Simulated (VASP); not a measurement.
# SnPHO3: formation energy of a vacancy on the Sn site, part 2 of 11

Aim: the formation energy and local structure of a vacancy on the Sn site in SnPHO3. The start is a cell from a database of measured crystal structures.

VASP 6.6.1, plane waves and PAW; the level of theory is named at each step.

So far. Step 2 (Going on with the relaxation): The run ended after 3 ionic steps, 0.001 eV below its first step, once forces and stress met EDIFFG = -0.03.

### 3. Relax the host again, on a new basis

Level of this step: PBE; plane waves and PAW (Sn, P, O, H) (VASP).

The volume changed by more than 5 %, so the plane waves of the start no longer fit; a second relaxation removes that error.

INCAR

```
SYSTEM = SnPHO3
PREC = Normal
ENCUT = 520
EDIFF = 1E-05
NELM = 120
ISMEAR = 0
SIGMA = 0.05
LREAL = Auto
ALGO = Fast
GGA = PE
NBANDS = 40
LORBIT = 11
LWAVE = .FALSE.
LCHARG = .FALSE.
KPAR = 4
IBRION = 2
NSW = 30
ISIF = 3
EDIFFG = -0.03
POTIM = 0.4
```

POSCAR

```
SnPHO3
1.0
    3.6147155195     -6.4159571026      0.0421523445
    3.6147155195      6.4159571026      0.0421523445
   -2.4094957354      0.0000000000      4.1546633937
Sn P O H
2 2 6 2
Direct
    0.9788492551      0.2596444239      0.5894052668
    0.2596444239      0.9788492551      0.0894052668
    0.3542087327      0.6350912921      0.3855325193
    0.6350912921      0.3542087327      0.8855325193
    0.2034608402      0.5950686064      0.5736526019
    0.5950686064      0.2034608402      0.0736526019
    0.4269757330      0.8542924035      0.3270480351
    0.8542924035      0.4269757330      0.8270480351
    0.2398534359      0.4086556293      0.0831607854
    0.4086556293      0.2398534359      0.5831607854
    0.5700941596      0.6930854885      0.5843307916
    0.6930854885      0.5700941596      0.0843307916
```

KPOINTS

```
Automatic mesh
0
Gamma
3 3 4
0 0 0
```

PAW data sets: Sn, P, O and H (PBE family, release 64).

Launch:

```bash
> mpirun -np 4 vasp_std
```

The program printed:

```text
[... set-up lines as in an earlier step ...]
 entering main loop
       N       E                     dE             d eps       ncg     rms          rms(c)
DAV:   1     0.354765432221E+03    0.35477E+03   -0.26620E+04  1120   0.123E+03
DAV:   2    -0.478303914816E+02   -0.40260E+03   -0.38956E+03  1440   0.269E+02
DAV:   3    -0.828089223932E+02   -0.34979E+02   -0.34707E+02  1344   0.864E+01
DAV:   4    -0.834292272969E+02   -0.62030E+00   -0.61887E+00  1480   0.118E+01
DAV:   5    -0.834390468546E+02   -0.98196E-02   -0.98152E-02  1408   0.147E+00    0.290E+01
RMM:   6    -0.734269348312E+02    0.10012E+02   -0.34711E+01  1120   0.251E+01    0.128E+01
RMM:   7    -0.734746802644E+02   -0.47745E-01   -0.35072E+00  1130   0.712E+00    0.612E+00
RMM:   8    -0.733813395806E+02    0.93341E-01   -0.53424E-01  1123   0.376E+00    0.894E-01
RMM:   9    -0.733915157452E+02   -0.10176E-01   -0.14510E-01  1202   0.141E+00    0.384E-01
RMM:  10    -0.733964365282E+02   -0.49208E-02   -0.35514E-02  1179   0.720E-01    0.237E-01
RMM:  11    -0.733965697170E+02   -0.13319E-03   -0.55661E-03  1166   0.333E-01    0.923E-02
RMM:  12    -0.733966198789E+02   -0.50162E-04   -0.16876E-03  1131   0.188E-01    0.290E-02
RMM:  13    -0.733966903317E+02   -0.70453E-04   -0.48763E-04  1258   0.893E-02    0.207E-02
RMM:  14    -0.733966921980E+02   -0.18663E-05   -0.83138E-05  1060   0.377E-02
   1 F= -.73396692E+02 E0= -.73396692E+02  d E =-.733967E+02
 curvature:   0.00 expect dE= 0.000E+00 dE for cont linesearch  0.000E+00
 trial: gam= 0.00000 g(F)=  0.210E-03 g(S)=  0.117E-03 ort = 0.000E+00 (trialstep = 0.100E+01)
 search vector abs. value=  0.327E-03
 reached required accuracy - stopping structural energy minimisation
```

Wall time 11 s (4 MPI ranks of Intel Xeon 6975P-C (Granite Rapids), shared host); peak memory 1 GiB.

Parts of OUTCAR (step 3):

```text
  LATTYP: Found a base centered monoclinic cell.
 ALAT       =     7.2299225742
 B/A-ratio  =     1.7748342494
 C/A-ratio  =     0.6642949448
 COS(beta)  =    -0.4915644767

 Found     14 irreducible k-points:

   NELECT =      56.0000    total number of electrons

 E-fermi :   1.1255

 k-point     1 :       0.0000    0.0000    0.0000
  band No.  band energies     occupation
    ...
     24      -0.9422      2.00000
     25      -0.6737      2.00000
     26      -0.5271      2.00000
     27       0.1675      2.00000
     28       0.8815      2.00000
     29       4.8251      0.00000
     30       5.7322      0.00000
     31       6.1226      0.00000
     32       6.2129      0.00000
     33       6.4304      0.00000
    ...

 k-point     2 :       0.3333   -0.0000    0.0000
  band No.  band energies     occupation
    ...
     24      -0.8181      2.00000
     25      -0.7413      2.00000
     26      -0.5601      2.00000
     27       0.1695      2.00000
     28       0.7416      2.00000
     29       5.0902      0.00000
     30       5.5988      0.00000
     31       5.9040      0.00000
     32       6.3043      0.00000
     33       6.6656      0.00000
    ...

  Total        0.0800033      0.0568490      0.1336959      0.0000000      0.0000000      0.0665156
  in kB        0.6606782      0.4694666      1.1040786      0.0000000      0.0000000      0.5492947
  external PRESSURE =       0.7447411 kB  Pullay stress =       0.0000000 kB

  energy-cutoff  :      520.00
  volume of cell :      194.01
      direct lattice vectors                 reciprocal lattice vectors
     3.614715519 -6.415957103  0.042152345     0.137394277 -0.077930696  0.079681768
     3.614715519  6.415957103  0.042152345     0.137394277  0.077930696  0.079681768
    -2.409495735  0.000000000  4.154663394    -0.002787947  0.000000000  0.239076517

 POSITION                                       TOTAL-FORCE (eV/Angst)
 -----------------------------------------------------------------------------------
      3.05663     -4.61439      2.50099         0.022763      0.008807      0.007218
      4.26138      4.61439      0.42365         0.022763     -0.008807      0.007218
      2.64710      1.80213      1.64346        -0.024386     -0.012017     -0.002565
      1.44235     -1.80213      3.72079        -0.024386      0.012017     -0.002565
      1.50424      2.51254      2.41699         0.015678     -0.016088     -0.000406
      2.70899     -2.51254      0.33966         0.015678      0.016088     -0.000406
      3.84340      2.74165      1.41278         0.003590      0.001146     -0.006687
      2.63865     -2.74165      3.49011         0.003590     -0.001146     -0.006687
      2.14380      1.08303      0.37284        -0.013629      0.018936      0.010400
      0.93905     -1.08303      2.45017        -0.013629     -0.018936      0.010400
      3.15809      0.78911      2.48094        -0.004015     -0.005123     -0.007961
      4.36284     -0.78911      0.40361        -0.004015      0.005123     -0.007961
 -----------------------------------------------------------------------------------
    total drift:                               -0.028089      0.000000      0.036976

  FREE ENERGIE OF THE ION-ELECTRON SYSTEM (eV)
  ---------------------------------------------------
  free  energy   TOTEN  =       -73.3966921980 eV

  energy  without entropy=      -73.3966921980  energy(sigma->0) =      -73.39669220

 total charge
# of ion       s       p       d       tot
------------------------------------------
    1        1.586   0.974   0.214   2.774
    2        1.586   0.974   0.214   2.774
    3        0.932   1.501   0.000   2.433
    4        0.932   1.501   0.000   2.433
    5        1.571   3.552   0.000   5.123
    6        1.571   3.552   0.000   5.123
    7        1.568   3.576   0.000   5.144
    8        1.568   3.576   0.000   5.144
    9        1.571   3.558   0.000   5.129
   10        1.571   3.558   0.000   5.129
   11        0.602   0.023   0.000   0.625
   12        0.602   0.023   0.000   0.625
--------------------------------------------------
tot         15.660  26.369   0.429  42.458

[... 6 parts as in an earlier step ...]

[... 7 further parts left out ...]
```

CONTCAR:

```
SnPHO3
   1.00000000000000
     3.6147155194999998   -6.4159571026000002    0.0421523445000000
     3.6147155194999998    6.4159571026000002    0.0421523445000000
    -2.4094957354000002    0.0000000000000000    4.1546633936999999
  Sn              P               O               H
     2     2     6     2
Direct
     0.9788492551000019    0.2596444238999993    0.5894052668000000
     0.2596444238999993    0.9788492551000019    0.0894052668000000
     0.3542087327000019    0.6350912921000003    0.3855325192999999
     0.6350912921000003    0.3542087327000019    0.8855325192999999
     0.2034608402000018    0.5950686063999981    0.5736526019000010
     0.5950686063999981    0.2034608402000018    0.0736526019000010
     0.4269757329999990    0.8542924034999970    0.3270480350999989
     0.8542924034999970    0.4269757329999990    0.8270480350999989
     0.2398534359000024    0.4086556293000001    0.0831607853999969
     0.4086556293000001    0.2398534359000024    0.5831607853999969
     0.5700941596000035    0.6930854885000031    0.5843307916000029
     0.6930854885000031    0.5700941596000035    0.0843307916000029
```

Little changed from the start: no atom moved by 0.005 Å and no cell edge by 0.1 %.

This step gave:

```
electronic cycles              : 14
free energy (TOTEN)            : -73.3967 eV
Fermi energy                   : 1.125 eV
gap on the k-mesh              : 3.846 eV
least direct gap on the k-mesh : 3.944 eV
```

The start already met the threshold, so nothing moved.

[end of part 2 of 11]

[Lines on the potential files, build, host, timing and source positions are cut from VASP's logs without a mark.]

[Logs are printed without paths, hosts, clocks, repeated set-up lines and the standing remarks that a program may print on its own settings, such as how far it seeks lower states.]

[Hosts, paths, dates, database ids (printed as entryN), source tags and the programs' standing remarks are cut or masked in the printed files.]

[In band tables of VASP the shares of atoms and orbitals are scaled to a sum of 1 inside the atoms' spheres.]

[Runs that stopped without an error message from VASP are left out.]
